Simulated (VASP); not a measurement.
# SnAs (Fm-3m) in VASP: single point with PBEsol

Aim: the single point of SnAs with PBEsol.

All numbers are computed with VASP 6.6.1; they aren't measurements. Logs are shortened: lines on timing, memory, paths and dates and some standing lists are left out, and cuts for length are marked.

### 1 The cell of the first run

Symmetry: Fm-3m, No. 225, cubic system. Conventional cell: a = 5.713 Å, b = 5.713 Å, c = 5.713 Å, α = 90.00°, β = 90.00°, γ = 90.00°. Within 3.8 Å of Sn (site symmetry m-3m) lie 6 As at 2.86 Å. As (site symmetry m-3m) has 6 Sn at 2.86 Å within 3.8 Å.

### 2 Single point, PBEsol

INCAR

```
ALGO = Normal
EDIFF = 1E-6
ENCUT = 500
GGA = PS
GGA_COMPAT = F
ISIF = 2
ISMEAR = -1
LASPH = T
LCHARG = F
LREAL = F
LWAVE = F
NBANDS = 16
NELM = 120
PREC = Accurate
SIGMA = 0.05
```

KPOINTS

```
k-points
0
Gamma
  12 12 12
```

POSCAR

```
SnAs
1.0
    2.8565613150      2.8565613150      0.0000000000
   -2.8565613150      2.8565613150      0.0000000000
    0.0000000000      2.8565613150      2.8565613150
Sn As
1 1
Direct
    0.0000000000      0.0000000000      0.0000000000
    0.5000000000      0.5000000000      0.0000000000
```

Potentials or basis: VASP PAW PBE potentials, release 64 (Sn_d, As).

On the command line:

```console
> cat potpaw_PBE.64/Sn_d/POTCAR potpaw_PBE.64/As/POTCAR > POTCAR
> mpirun -np 1 vasp_std > vasp.out
```

OUTCAR:

```text
EDIFF = 1E-6
   ENCUT = 500
   GGA = PS
   ISIF = 2
   ISMEAR = -1
   LASPH = T
   LREAL = F
   NELM = 120
   PREC = Accurate

 ion  position               nearest neighbor table
   1  0.000  0.000  0.000-   2 2.86   2 2.86   2 2.86   2 2.86   2 2.86   2 2.86
   2  0.500  0.500  0.000-   1 2.86   1 2.86   1 2.86   1 2.86   1 2.86   1 2.86

  LATTYP: Found a face centered cubic cell.
 ALAT       =     5.7131226300

  Lattice vectors:

 A1 = (   0.0000000000,   2.8565613150,   2.8565613150)
 A2 = (   2.8565613150,   0.0000000000,   2.8565613150)
 A3 = (   2.8565613150,   2.8565613150,   0.0000000000)

Analysis of symmetry for initial positions (statically):
=====================================================================
 Subroutine PRICEL returns:
 Original cell was already a primitive cell.

 Routine SETGRP: Setting up the symmetry group for a
 face centered cubic supercell.

 Subroutine GETGRP returns: Found 48 space group operations
 (whereof 48 operations were pure point group operations)
 out of a pool of 48 trial point group operations.

The static configuration has the point symmetry O_h .

Analysis of symmetry for dynamics (positions and initial velocities):
=====================================================================
 Subroutine PRICEL returns:
 Original cell was already a primitive cell.

 Routine SETGRP: Setting up the symmetry group for a
 face centered cubic supercell.

 Subroutine GETGRP returns: Found 48 space group operations
 (whereof 48 operations were pure point group operations)
 out of a pool of 48 trial point group operations.

The dynamic configuration has the point symmetry O_h .

 Subroutine INISYM returns: Found 48 space group operations
 (whereof 48 operations are pure point group operations),
 and found     1 'primitive' translations

----------------------------------------------------------------------------------------

                                     Primitive cell

  volume of cell :      46.6188

  direct lattice vectors                    reciprocal lattice vectors
     2.856561315  2.856561315  0.000000000     0.175035627  0.175035627 -0.175035627
    -2.856561315  2.856561315  0.000000000    -0.175035627  0.175035627 -0.175035627
     0.000000000  2.856561315  2.856561315     0.000000000  0.000000000  0.350071253

  length of vectors
     4.039787753  4.039787753  4.039787753     0.303170599  0.303170599  0.350071253

  position of ions in fractional coordinates (direct lattice)
     0.000000000  0.000000000  0.000000000
     0.500000000  0.500000000  0.000000000

  ion indices of the primitive-cell ions
   primitive index   ion index
                 1           1
                 2           2

----------------------------------------------------------------------------------------

 KPOINTS: k-points

Automatic generation of k-mesh.
 Grid dimensions read from file:
 generate k-points for:   12   12   12

 Generating k-lattice:

  Cartesian coordinates                     Fractional coordinates (reciprocal lattice)
     0.014586302  0.014586302 -0.014586302     0.083333333  0.000000000  0.000000000
    -0.014586302  0.014586302 -0.014586302     0.000000000  0.083333333  0.000000000
     0.000000000  0.000000000  0.029172604     0.000000000  0.000000000  0.083333333

  Length of vectors
     0.025264217  0.025264217  0.029172604

  Shift w.r.t. Gamma in fractional coordinates (k-lattice)
     0.000000000  0.000000000  0.000000000

 Subroutine IBZKPT returns following result:
 ===========================================

 Found     72 irreducible k-points:

 Following reciprocal coordinates:
            Coordinates               Weight
  0.000000  0.000000  0.000000      1.000000
  0.083333  0.000000  0.000000      8.000000
  0.166667  0.000000  0.000000      8.000000
  0.250000  0.000000  0.000000      8.000000
  0.333333  0.000000  0.000000      8.000000
  0.416667  0.000000  0.000000      8.000000
[... 16 lines left out ...]
  0.500000  0.166667  0.000000     24.000000
 -0.416667  0.166667  0.000000     24.000000
 [... further k-points ...]
   k-points           NKPTS =     72   k-points in BZ     NKDIM =     72   number of bands    NBANDS=     16
   number of dos      NEDOS =    301   number of ions     NIONS =      2
   total plane-waves  NPLWV =  27000
   dimension x,y,z NGX =    30 NGY =   30 NGZ =   30
   dimension x,y,z NGXF=    60 NGYF=   60 NGZF=   60
   ions per type =               1   1
   NGX,Y,Z   is equivalent  to a cutoff of  12.35, 12.35, 12.35 a.u.
   NGXF,Y,Z  is equivalent  to a cutoff of  24.69, 24.69, 24.69 a.u.
 SYSTEM =  unknown system
   PREC   = accura    normal or accurate (medium, high low for compatibility)
   ISTART =      0    job   : 0-new  1-cont  2-samecut
   ICHARG =      2    charge: 1-file 2-atom 10-const
   ISPIN  =      1    spin polarized calculation?
   LNONCOLLINEAR =      F non collinear calculations
   LSORBIT =      F    spin-orbit coupling
   LASPH  =      T    aspherical Exc in radial PAW
   ENCUT  =  500.0 eV  36.75 Ry    6.06 a.u.   7.37  7.37  7.37*2*pi/ulx,y,z
   NELM   =    120;   NELMIN=  2; NELMDL= -5     # of ELM steps
   EDIFF  = 0.1E-05   stopping-criterion for ELM
   LREAL  =      F    real-space projection
   EDIFFG = 0.1E-04   stopping-criterion for IOM
   NSW    =      0    number of steps for IOM
   IBRION =     -1    ionic relax: 0-MD 1-quasi-New 2-CG
   NFREE  =      0    steps in history (QN), initial steepest desc. (CG)
   ISIF   =      2    stress and relaxation
   ISYM   =      2    0-nonsym 1-usesym 2-fastsym
   POTIM  = 0.5000    time-step for ionic-motion
   TEBEG  =    0.0;   TEEND  =   0.0 temperature during run
   PSTRESS=    0.0 pullay stress
   NELECT =      19.0000    total number of electrons
   NUPDOWN=      -1.0000    fix difference up-down
   EMIN   =  10.00;   EMAX   =-10.00  energy-range for DOS
   EFERMI =   0.00;   METHOD = LEGACY
   ISMEAR =    -1;   SIGMA  =   0.05  broadening in eV -4-tet -1-fermi 0-gaus
   EFERMI_NEDOS =   21; number of points for ismear=-14 and -15
   IALGO  =     38    algorithm
   IMIX   =      4    mixing-type and parameters
     AMIX     =   0.40;   BMIX     =  1.00
     AMIX_MAG =   1.60;   BMIX_MAG =  1.00
  volume/ion in A,a.u.               =      23.31       157.30
  Fermi-wavevector in a.u.,A,eV,Ry     =   1.213778  2.293707 20.044868  1.473256
  Thomas-Fermi vector in A             =   2.349219
   LORBIT       =      0    0 simple, 1 ext, 2 COOP (PROOUT), +10 PAW based schemes
   GGA     = PS    functional components
   LHFCALC =     F    Hartree Fock is set to
   AEXX    =    0.0000 exact exchange contribution
   IVDW    =     0    specifies the selected vdW correction
   LEPSILON=     F    determine dielectric tensor
   LRPA    =     F    only Hartree local field effects (RPA)
 non-spin polarized calculation
  energy-cutoff  :      500.00
  volume of cell :       46.62
 maximum number of plane-waves:      1243
 NGX is ok and might be reduce to    30
   NGX = 15   NGY = 15   NGZ = 15

 number of electron      18.9999990 magnetization

 Free energy of the ion-electron system (eV)
  ---------------------------------------------------
  ext. energy  EPLUGINS =         0.00000000
  ---------------------------------------------------
  free energy    TOTEN  =        -9.55221920 eV

  energy without entropy =       -9.54888383  energy(sigma->0) =       -9.55055152

 E-fermi :   7.0131     XC(G=0): -10.4887

 val. band max:        6.9772140526   @ k =   0.5000   0.2500   0.0833
 cond. band min:       7.1111961104   @ k =  -0.2500   0.1667   0.0000
 fundamental gap:      0.1339820578
 Fermi energy:         7.0131062815

 k-point     1 :       0.0000    0.0000    0.0000
  band No.  band energies     occupation
      1     -14.4807      2.00000
      2     -14.4807      2.00000
      3     -14.4694      2.00000
      4     -14.4694      2.00000
      5     -14.4694      2.00000
      6      -6.2522      2.00000
[... 8 lines left out ...]
     15      12.9768      0.00000
     16      12.9768      0.00000

 k-point     2 :       0.0833    0.0000    0.0000
  band No.  band energies     occupation
      1     -14.4814      2.00000
      2     -14.4814      2.00000
      3     -14.4691      2.00000
      4     -14.4681      2.00000
      5     -14.4681      2.00000
      6      -6.1683      2.00000
[... 8 lines left out ...]
     15      13.1944      0.00000
     16      13.1944      0.00000

 k-point     3 :       0.1667    0.0000    0.0000
  band No.  band energies     occupation
      1     -14.4838      2.00000
      2     -14.4838      2.00000
      3     -14.4685      2.00000
      4     -14.4642      2.00000
      5     -14.4642      2.00000
      6      -5.9194      2.00000
[... 8 lines left out ...]
     15      13.7189      0.00000
     16      13.7189      0.00000

 k-point     4 :       0.2500    0.0000    0.0000
  band No.  band energies     occupation
      1     -14.4877      2.00000
      2     -14.4877      2.00000
      3     -14.4677      2.00000
      4     -14.4583      2.00000
      5     -14.4583      2.00000
      6      -5.5166      2.00000
[... 8 lines left out ...]
     15      14.5356      0.00000
     16      14.5356      0.00000
[... 324 lines left out ...]
 k-point    22 :       0.4167    0.1667    0.0000
  band No.  band energies     occupation
      1     -14.5012      2.00000
      2     -14.4904      2.00000
      3     -14.4625      2.00000
      4     -14.4502      2.00000
      5     -14.4458      2.00000
      6      -3.9628      2.00000
[... 8 lines left out ...]
     15      16.3725      0.00000
     16      16.6999      0.00000

 k-point    23 :       0.5000    0.1667    0.0000
  band No.  band energies     occupation
      1     -14.5036      2.00000
      2     -14.4876      2.00000
      3     -14.4648      2.00000
      4     -14.4504      2.00000
      5     -14.4442      2.00000
      6      -4.0575      2.00000
[... 8 lines left out ...]
     15      17.6134      0.00000
     16      18.1128      0.00000

 k-point    24 :      -0.4167    0.1667    0.0000
  band No.  band energies     occupation
      1     -14.5034      2.00000
      2     -14.4838      2.00000
      3     -14.4685      2.00000
      4     -14.4514      2.00000
      5     -14.4457      2.00000
      6      -4.5404      2.00000
[... 8 lines left out ...]
     15      17.4197      0.00000
     16      17.8942      0.00000

 [... further k-points ...]

------------------------ aborting loop because EDIFF is reached ----------------------------------------

  FORCE on cell =-STRESS in cart. coord.  units (eV):
  Direction    XX          YY          ZZ          XY          YZ          ZX
  --------------------------------------------------------------------------------------
  -------------------------------------------------------------------------------------
  Total        0.0147497      0.0147497      0.0147497      0.0000000      0.0000000     -0.0000000
  in kB        0.5069122      0.5069122      0.5069122      0.0000000      0.0000000     -0.0000000
  external PRESSURE =       0.5069122 kB  Pullay stress =       0.0000000 kB

 VOLUME and BASIS-vectors are now :
 -----------------------------------------------------------------------------
  energy-cutoff  :      500.00
  volume of cell :       46.62
      direct lattice vectors                 reciprocal lattice vectors
     2.856561315  2.856561315  0.000000000     0.175035627  0.175035627 -0.175035627
    -2.856561315  2.856561315  0.000000000    -0.175035627  0.175035627 -0.175035627
     0.000000000  2.856561315  2.856561315     0.000000000  0.000000000  0.350071253

 POSITION                                       TOTAL-FORCE (eV/Angst)
 -----------------------------------------------------------------------------------
      0.00000      0.00000      0.00000        -0.000000      0.000000      0.000000
      0.00000      2.85656      0.00000         0.000000     -0.000000      0.000000
 -----------------------------------------------------------------------------------
    total drift:                               -0.000000     -0.000000      0.000000

  FREE ENERGIE OF THE ION-ELECTRON SYSTEM (eV)
  ---------------------------------------------------
  free  energy   TOTEN  =        -9.5522191975 eV

  energy  without entropy=       -9.5488838329  energy(sigma->0) =       -9.55055152
```

It took 42 s on 1 thread of Intel Xeon 8481C, shared host; peak memory 0.2 GiB.

Results:

```
Free energy            : -9.5522 eV
Pressure               : 0.1 GPa
Band gap on the k mesh : zero (an odd number of electrons rules out a gap without spin polarisation)
```

Levels at points of the mesh, in eV from the Fermi level:
```
           k point  band 7  band 8  band 9  band 10  band 11  band 12  band 13  band 14
(0.00, 0.00, 0.00)   -2.67   -1.13   -1.13    -1.13     5.46     5.46     5.46     5.96
(0.50, 0.00, 0.00)   -8.57   -0.65   -0.65     0.81     1.32     1.32     2.36     9.77
(0.50, 0.50, 0.00)   -5.91   -5.59   -3.36    -3.36     2.63     7.53     7.53     9.06
```

Caveat: the PAW data sets were made with another functional, which shifts forces and pressure a little; spin-orbit coupling is left out, which moves the levels of the heavy elements; an odd number of electrons without spin polarisation forces a metal; a magnetic or distorted state may lie lower.

The gap in the log of VASP goes by the Fermi energy; the results here count the filled bands.